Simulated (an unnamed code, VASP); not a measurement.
# SnAs in two plane-wave programs, part 2 of 2

One calculation is typed for both programs; each brings its own data sets. How far apart do they land? The cell is taken from a series of runs on this material, whose earlier steps may have relaxed, scaled, displaced or heated it; both programs get it as it stands.

VASP 6.6.1 and the unnamed code.

So far: Starting point; VASP: elastic constants, LDA.

## (3) the unnamed code: elastic constants, LDA

Level of this step: the unnamed code beside VASP: Kohn-Sham DFT, plane waves, LDA (unnamed code).

The unnamed code runs on its default PAW (the set named soft_2) files.

The same cell, functional (in two slightly different forms), mesh and smearing now go to the unnamed code.

input.yaml

```yaml
crystal:
  lattice:
    - [0.0, 2.8402232647, 2.8402232647]
    - [2.8402232647, 0.0, 2.8402232647]
    - [2.8402232647, 2.8402232647, 0.0]
  atoms:
    - { symbol: Sn, position: [0.5, 0.5, 0.5] }
    - { symbol: As, position: [0.0, 0.0, 0.0] }
kpoints:
  mp_grid: { grid: [6, 6, 6] }
hamiltonian:
  xc: lda
scf:
  occupations: { method: gaussian, width: 0.1 }
output:
  forces: true
  stress: true
  eigenvalues: true
basis:
  ecutwfc: 260.0
elastic:
  mode: relaxed_ion
  amplitude: 0.01
```

Launch:

```sh
$ dft run input.yaml --threads 8 --pin off --max-ram 14336MiB --backend cpu --events-out ev --progress --plain --runs-dir out
```

Numbers of over 12 decimals in the logs are rounded to 6 here.

Output:

```text
Warning: basis.ecutwfc = 260 eV is below the records' recommended 420 eV, and the density's cutoff is lower with it unless basis.ecutrho_ratio is high enough to keep the records' density cutoff: compare with a run at a higher cutoff
Engine: dft, x86_64-unknown-linux-gnu
Pseudopotentials: kind: paw
Pseudopotential: Sn, paw, valence charge 14, recommended cutoff 420 eV (normal), Sn.paw
Pseudopotential: As, paw, valence charge 15, recommended cutoff 420 eV (normal), As.paw
Functional definition: SPW92
  exchange = slater_x
  correlation = pw_c
Crystal: 2 atoms, lattice volume = 45.823 Å³
Basis set: ecut = 260 eV, 411 PW (Γ)
Bands: 19, of which v1, the nominal top of the filled ones, is band 15 counted from 1 (14 counted from 0)
Symmetry: 48 space group operations
Space group: Fm-3m (ITA 225), of the structure as read, at distance tolerance 3.6e-5 Å
k-points: 16 of 216
Non-local potential: Sn, projectors of the file, l = 0: 2, l = 1: 2, l = 2: 2, l = 3: 2
Non-local potential: As, projectors of the file, l = 0: 2, l = 1: 2, l = 2: 3, l = 3: 1
PAW form: soft (Blöchl's): semilocal exchange-correlation on the pseudo side does not see the compensation charge
PAW frozen core: Sn, regenerated for the run's functional, and the local potential with it (the file was generated under x = pbe(κ = 0.804, μ = 0.219515), c = pbe(β = 0.066725))
PAW frozen core: As, regenerated for the run's functional, and the local potential with it (the file was generated under x = pbe(κ = 0.804, μ = 0.219515), c = pbe(β = 0.066725))
PAW one-centre angular grid: Sn, 590 points (default); XC on 64 Gauss nodes
PAW one-centre angular grid: As, 590 points (default); XC on 64 Gauss nodes
Initial density: superposition of atomic densities (neutral atoms: chi_scale 0, normalization atom), corrected by the library's trained network
Initial wavefunctions: pseudopotential atomic-orbital guess
Functional: x = slater, c = lda
SCF iter   1: F=—  HF=-10652.662139 eV  |F-HF|=—  |Δ(HF+E_count)|=         —  Δρ=1.09e-2  dr2=2.36e-2  ethr=1.77e-3  ⟨swp⟩=5.1  Hψ=1321  notcnv=0
preconditioner: auto → none  [insulator: Δε(μ)=0.146 eV  Ē_g=18.427 eV  σ=0.100 eV  W_gap=0.70  n_scr=14 (ndim 8)  ℏωp=23.9 eV  f_vac=0.000  D(μ)=1.11/eV (n_scr^D=8)  ε∞_Penn≈2.7]
SCF iter   2: F=—  HF=-10652.605214 eV  |F-HF|=—  |Δ(HF+E_count)|=   5.69e-2  Δρ=3.91e-3  dr2=4.23e-3  ethr=8.14e-5  ⟨swp⟩=2.0  Hψ=729  notcnv=0  defer=5
SCF iter   3: F=—  HF=-10652.601989 eV  |F-HF|=—  |Δ(HF+E_count)|=   3.23e-3  Δρ=1.18e-3  dr2=4.13e-4  ethr=1.46e-5  ⟨swp⟩=2.0  Hψ=378  notcnv=0  defer=5
SCF iter   4: F=—  HF=-10652.601792 eV  |F-HF|=—  |Δ(HF+E_count)|=   1.97e-4  Δρ=1.38e-4  dr2=8.12e-6  ethr=1.42e-6  ⟨swp⟩=2.4  Hψ=435  notcnv=0  defer=5
SCF iter   5: F=—  HF=-10652.601786 eV  |F-HF|=—  |Δ(HF+E_count)|=   6.01e-6  Δρ=1.99e-5  dr2=1.36e-7  ethr=2.80e-8  ⟨swp⟩=2.1  Hψ=362  notcnv=0  defer=5
SCF iter   6: F=—  HF=-10652.601789 eV  |F-HF|=—  |Δ(HF+E_count)|=   3.13e-6  Δρ=4.51e-6  dr2=6.10e-9  ethr=4.69e-10  ⟨swp⟩=2.0  Hψ=531  notcnv=0  defer=5
SCF iter   7: F=—  HF=-10652.601789 eV  |F-HF|=—  |Δ(HF+E_count)|=  4.27e-10  Δρ=8.63e-7  dr2=8.84e-11  ethr=2.10e-11  ⟨swp⟩=2.0  Hψ=435  notcnv=0  defer=5
SCF iter   8: F=—  HF=-10652.601789 eV  |F-HF|=—  |Δ(HF+E_count)|=  1.06e-10  Δρ=3.33e-8  dr2=1.69e-13  ethr=3.05e-13 (applied; sched 1.00e-12)  ⟨swp⟩=2.8  Hψ=513  notcnv=0  defer=6
SCF iter   9: F=-10652.601789 eV  HF=-10652.601789 eV  |F-HF|=5.46e-12  |Δ(HF+E_count)|=  5.46e-12  Δρ=1.67e-9  dr2=7.51e-16  ethr=1.00e-12  ⟨swp⟩=5.3  Hψ=1039  notcnv=0
SCF 1 converged in 9 iterations: F = -10652.601789 eV  dr2 = 7.51e-16
  greatest PAW one-centre occupation: 0.999 electrons in one spin orbital (limit 2), on the Sn atom at site 0 (counted from 0), in its partial waves of l = 2
Crystal: 2 atoms, lattice volume = 44.907 Å³
Symmetry: 16 space group operations
k-points: 30 of 216
Initial density: handed on by an earlier stage of this run
Initial wavefunctions: those handed on with the density
iter 1 solved again at ethr=1.63e-6 eV; its pass at ethr=3.10e-3 eV (dr2=4.73e-4 eV) is discarded
[...]
preconditioner: auto → Kerker (q_TF=auto, 2.537 Å⁻¹)  [metal: Δε(μ)=0.068 eV  Ē_g=18.618 eV  σ=0.100 eV  W_gap=0.34  n_scr=14 (ndim 8)  ℏωp=24.2 eV  f_vac=0.000  D(μ)=0.87/eV (n_scr^D=0)]
[...]
SCF iter   7: F=—  HF=-10652.605012 eV  |F-HF|=—  |Δ(HF+E_count)|=  3.64e-12  Δρ=1.65e-8  dr2=1.11e-13  ethr=2.39e-14 (applied; sched 1.00e-12)  ⟨swp⟩=2.5  Hψ=1380  notcnv=0  defer=17
SCF iter   8: F=-10652.605012 eV  HF=-10652.605012 eV  |F-HF|=1.82e-12  |Δ(HF+E_count)|=  3.64e-12  Δρ=3.24e-9  dr2=6.67e-15  ethr=1.00e-12  ⟨swp⟩=4.0  Hψ=2537  notcnv=0
SCF 8 converged in 8 iterations: F = -10652.605012 eV  dr2 = 6.67e-15
SCF iter   1: F=—  HF=-10652.605011 eV  |F-HF|=—  |Δ(HF+E_count)|=         —  Δρ=5.23e-5  dr2=1.91e-7  ethr=1.00e-12  ⟨swp⟩=11.1  Hψ=7606  notcnv=0  defer=4
SCF iter   2: F=—  HF=-10652.605012 eV  |F-HF|=—  |Δ(HF+E_count)|=   3.07e-7  Δρ=2.76e-5  dr2=8.42e-8  ethr=1.00e-12  ⟨swp⟩=3.0  Hψ=2583  notcnv=0  defer=4
SCF iter   3: F=—  HF=-10652.605012 eV  |F-HF|=—  |Δ(HF+E_count)|=   1.54e-7  Δρ=8.31e-6  dr2=1.60e-8  ethr=1.00e-12  ⟨swp⟩=3.1  Hψ=1751  notcnv=0  defer=4
SCF iter   4: F=—  HF=-10652.605012 eV  |F-HF|=—  |Δ(HF+E_count)|=   6.65e-9  Δρ=1.40e-6  dr2=1.26e-9  ethr=1.00e-12  ⟨swp⟩=2.3  Hψ=1542  notcnv=0  defer=4
SCF iter   5: F=—  HF=-10652.605012 eV  |F-HF|=—  |Δ(HF+E_count)|=  3.33e-10  Δρ=4.80e-7  dr2=1.24e-10  ethr=1.00e-12  ⟨swp⟩=2.0  Hψ=1527  notcnv=0  defer=4
SCF iter   6: F=—  HF=-10652.605012 eV  |F-HF|=—  |Δ(HF+E_count)|=  1.82e-12  Δρ=1.19e-7  dr2=6.94e-12  ethr=4.28e-13 (applied; sched 1.00e-12)  ⟨swp⟩=2.4  Hψ=1170  notcnv=0  defer=8
SCF iter   7: F=—  HF=-10652.605012 eV  |F-HF|=—  |Δ(HF+E_count)|=  1.82e-12  Δρ=1.65e-8  dr2=1.11e-13  ethr=2.39e-14 (applied; sched 1.00e-12)  ⟨swp⟩=2.5  Hψ=1380  notcnv=0  defer=17
SCF iter   8: F=-10652.605012 eV  HF=-10652.605012 eV  |F-HF|=0.00e0  |Δ(HF+E_count)|=  1.82e-12  Δρ=3.24e-9  dr2=6.66e-15  ethr=1.00e-12  ⟨swp⟩=4.0  Hψ=2537  notcnv=0
SCF 9 converged in 8 iterations: F = -10652.605012 eV  dr2 = 6.66e-15
WARN: the elastic stencil's two pairs of strained cells disagree: C11 (strain 11) reads 176.28 GPa from the cells at ±δ and 186.29 from those at ±2δ, which the stencil makes 172.95; C44 (strain 23) reads 31.05 GPa from the cells at ±δ and 35.43 from those at ±2δ, which the stencil makes 29.58; the limit is 2 % of the column's largest entry (no column's own pairs agree, so each is held to its own). A stress that is smooth and near linear over the cells gives both pairs one slope, so the constants of these columns, the constants that the crystal's symmetry builds from them and the moduli and the stability verdict built on them are in doubt. [rest of the remark cut]
SCF converged after 9 iterations
Free energy (F): -10652.601789 eV
Harris-Foulkes:  -10652.601789 eV  (|F-HF|=5.46e-12)
Internal energy: -10652.596845 eV  (E = F + TS)
E sigma→0 (E₀):  -10652.599317 eV
Entropy (-TS):   -0.004944 eV (-2.472 meV/atom)
Fermi energy:    10.827123 eV
--- Per-component energies (eV) ---
  E_band       = -305.919329
  E_kinetic    = 295.310377
  E_local      = -2454.372476  (includes V_loc(G=0)·N_el)
  E_nonlocal   = -687.087512
  E_hartree    = 1432.527273
  E_xc         = -459.352331
  E_vxc        = -179.832661  (∫ρ·V_xc dr)
  E_paw        = -5755.500421  (= ΣΔE_a)
  E_vpaw       = -144.991443  (= ΣTr[D̂ρ^β])
  E_aug_tail   = -0.000158  (compensation charges beyond the density's cutoff)
  E_ewald      = -3026.621726
  E_core_change = 2.500128  (= ΣΔE_core)
  E_smearing   = -0.004944  (= −TS)
  E_closure    = -0.000000  (closes the sum)
  Σ components = -10652.601789   (vs F -10652.601789, Δ=0.00e0)
--- Forces (eV/Å), atoms counted from 1 ---
  atom   1  Sn     0.00000000     0.00000000     0.00000000
  atom   2  As    -0.00000000     0.00000000     0.00000000
  max |Σ_I F_I| component: 8.68e-29 eV/Å
--- Stress (GPa, compression-positive) ---
        0.011704       0.000000      -0.000000
        0.000000       0.011704      -0.000000
       -0.000000       0.000000       0.011704
  P = ⅓ Tr σ = 0.0117 GPa (0.117 kbar)
--- Band table (eV; the first three rows and the last of 16) ---
  k-point 0: bands = [... 11 lower, 8.3955, 10.0079, 10.0079, 10.0079, 16.6650, 16.6650, 16.6650, 17.3027]
  k-point 1: bands = [... 11 lower, 6.4119, 10.0525, 10.0525, 11.2985, 15.1331, 15.1331, 15.2699, 17.2933]
  k-point 2: bands = [... 11 lower, 3.8879, 10.2652, 10.2652, 11.9255, 13.3342, 13.3342, 13.9993, 18.7481]
  k-point 15: bands = [... 11 lower, 4.1837, 5.6420, 6.8518, 10.4196, 15.1518, 15.5890, 18.8092, 19.3313]
--- Elastic constants: 2 strain directions × 4 members + reference (group order 48) ---
  dense FFT box of the reference and of every strained cell: 24×24×24
  strains applied: 11, 23; error gains: componentwise 1.00 (the most a stress slope's error grows in a printed constant), spectral 1.73 (1 for all six strains in a standard setting)
  C = ∂σ_k/∂η_j (tension-positive GPa; Voigt order 11 22 33 23 13 12):
       172.947     27.013     27.013     -0.000     -0.000      0.000
        27.013    172.947     27.013      0.000      0.000     -0.000
        27.013     27.013    172.947      0.000      0.000      0.000
         0.000      0.000      0.000     29.584      0.000     -0.000
        -0.000      0.000      0.000     -0.000     29.584      0.000
         0.000     -0.000      0.000      0.000      0.000     29.584
  reference stress σ⁰ (GPa):     -0.012     -0.012     -0.012      0.000      0.000     -0.000
  C* (energy form; C + prestress term) asymmetry max|C*_kj − C*_jk| = 7.105e-15 GPa — a small one proves nothing (zero by symmetry where the batch's group is 432, −43m or m−3m); a large one is finite-difference/SCF noise where every solve meets its electron count
  moduli (Voigt/Reuss/Hill, GPa): K = 75.66/75.66/75.66   G = 46.94/38.82/42.88   E = 108.19   ν = 0.262
  mechanically stable: yes (min eigenvalue of sym C = 29.58 GPa)
  strain η (Voigt 11):  stress-route row diagonal C_11 = 172.95 GPa, energy-path curvature d²(F+E_count+ΔE)/dδ²/Ω₀ = 227.95 GPa
    cells at ±δ against ±2δ: C11 176.28 and 186.29 GPa, apart by 5.79 % of the column's largest entry
         δ    σ_11 (GPa)             F (eV)   n_scf  n_hpsi   n_pw
    -2.000e-2      -3.9513      -10652.6032601      10   11567    444   relax 0 steps, max|allowed force component| 8.23e-30 eV/Å
    -1.000e-2      -1.7748      -10652.6094829       6   12007    444   relax 0 steps, max|allowed force component| 4.42e-29 eV/Å
     1.000e-2       1.7509      -10652.5967632       6   11789    451   relax 0 steps, max|allowed force component| 1.63e-30 eV/Å
     2.000e-2       3.5002      -10652.5854722       9   11428    453   relax 0 steps, max|allowed force component| 5.01e-29 eV/Å
  strain η (Voigt 23):  stress-route row diagonal C_44 = 29.58 GPa, energy-path curvature d²(F+E_count+ΔE)/dδ²/Ω₀ = 83.32 GPa
    cells at ±δ against ±2δ: C44 31.05 and 35.43 GPa, apart by 14.82 % of the column's largest entry
         δ    σ_23 (GPa)             F (eV)   n_scf  n_hpsi   n_pw
    -2.000e-2      -0.7086      -10652.6076043       9   17979    445   relax 0 steps, max|allowed force component| 2.68e-29 eV/Å
    -1.000e-2      -0.3105      -10652.6050118       8   20828    444   relax 0 steps, max|allowed force component| 3.27e-29 eV/Å
     1.000e-2       0.3105      -10652.6050118       8   20615    444   relax 0 steps, max|allowed force component| 4.13e-29 eV/Å
     2.000e-2       0.7086      -10652.6076043       9   16593    445   relax 0 steps, max|allowed force component| 9.07e-30 eV/Å
```

Elapsed: 2.6 s, on 8 threads of Intel Xeon 6975P-C (Granite Rapids), shared host; peak memory 0.4 GiB.

In the SCF lines HF is the Harris–Foulkes energy and dr2 the Hartree energy of the density residual, in eV; the loop may stop once dr2 is under the threshold and the program's other checks hold. Hψ counts applications of the Hamiltonian.

## (4) Side by side

Known differences besides the potentials themselves: the data sets hold 29 valence electrons in the unnamed code (on its default PAW (the set named soft_2) files) and 19 in VASP; the cutoff is 260 eV in the unnamed code and 500 eV in VASP; VASP's log shows a relativistic correction to its local exchange, the unnamed code's none; VASP takes each elastic constant from one size of strain, the unnamed code from those that its log lists; the unnamed code's log warns that its cutoff lies below the recommended one. Total energies have different zeros and are not compared.

The two programs side by side:

```tsv
quantity	unnamed code	VASP	difference
C11 (GPa)	172.9	180.3	-4.07 %
C22 (GPa)	172.9	180.3	-4.07 %
C33 (GPa)	172.9	180.3	-4.07 %
C12 (GPa)	27.0	22.5	+20.27 %
C13 (GPa)	27.0	22.5	+20.27 %
C23 (GPa)	27.0	22.5	+20.27 %
C44 (GPa)	29.6	35.0	-15.43 %
C55 (GPa)	29.6	35.0	-15.43 %
C66 (GPa)	29.6	35.0	-15.43 %
```

## (5) What came out

```json
{"difference in C12 (elastic constants, LDA)": "20 %"}
```

What this shows: The difference in C12 is 20 % (elastic constants, LDA), beyond the 5 % picked in this series as the mark of a large difference. The data sets hold unlike numbers of valence electrons (29 in the unnamed code and 19 in VASP), so part of the differences may come from the potentials. Such differences can come from data sets, numerical settings and the points named under the comparisons, not from the functional's error against experiment.

[Lines on the potential files, build, host, timing and source positions are cut from VASP's logs without a mark.]

[Logs are printed without paths, hosts, clocks, repeated set-up lines and the standing remarks that a program may print on its own settings, such as how far it seeks lower states.]

[Hosts, paths, dates, database ids (printed as entryN), source tags and the programs' standing remarks are cut or masked in the printed files.]

[VASP runs that did not converge can be left out without a line of their own.]
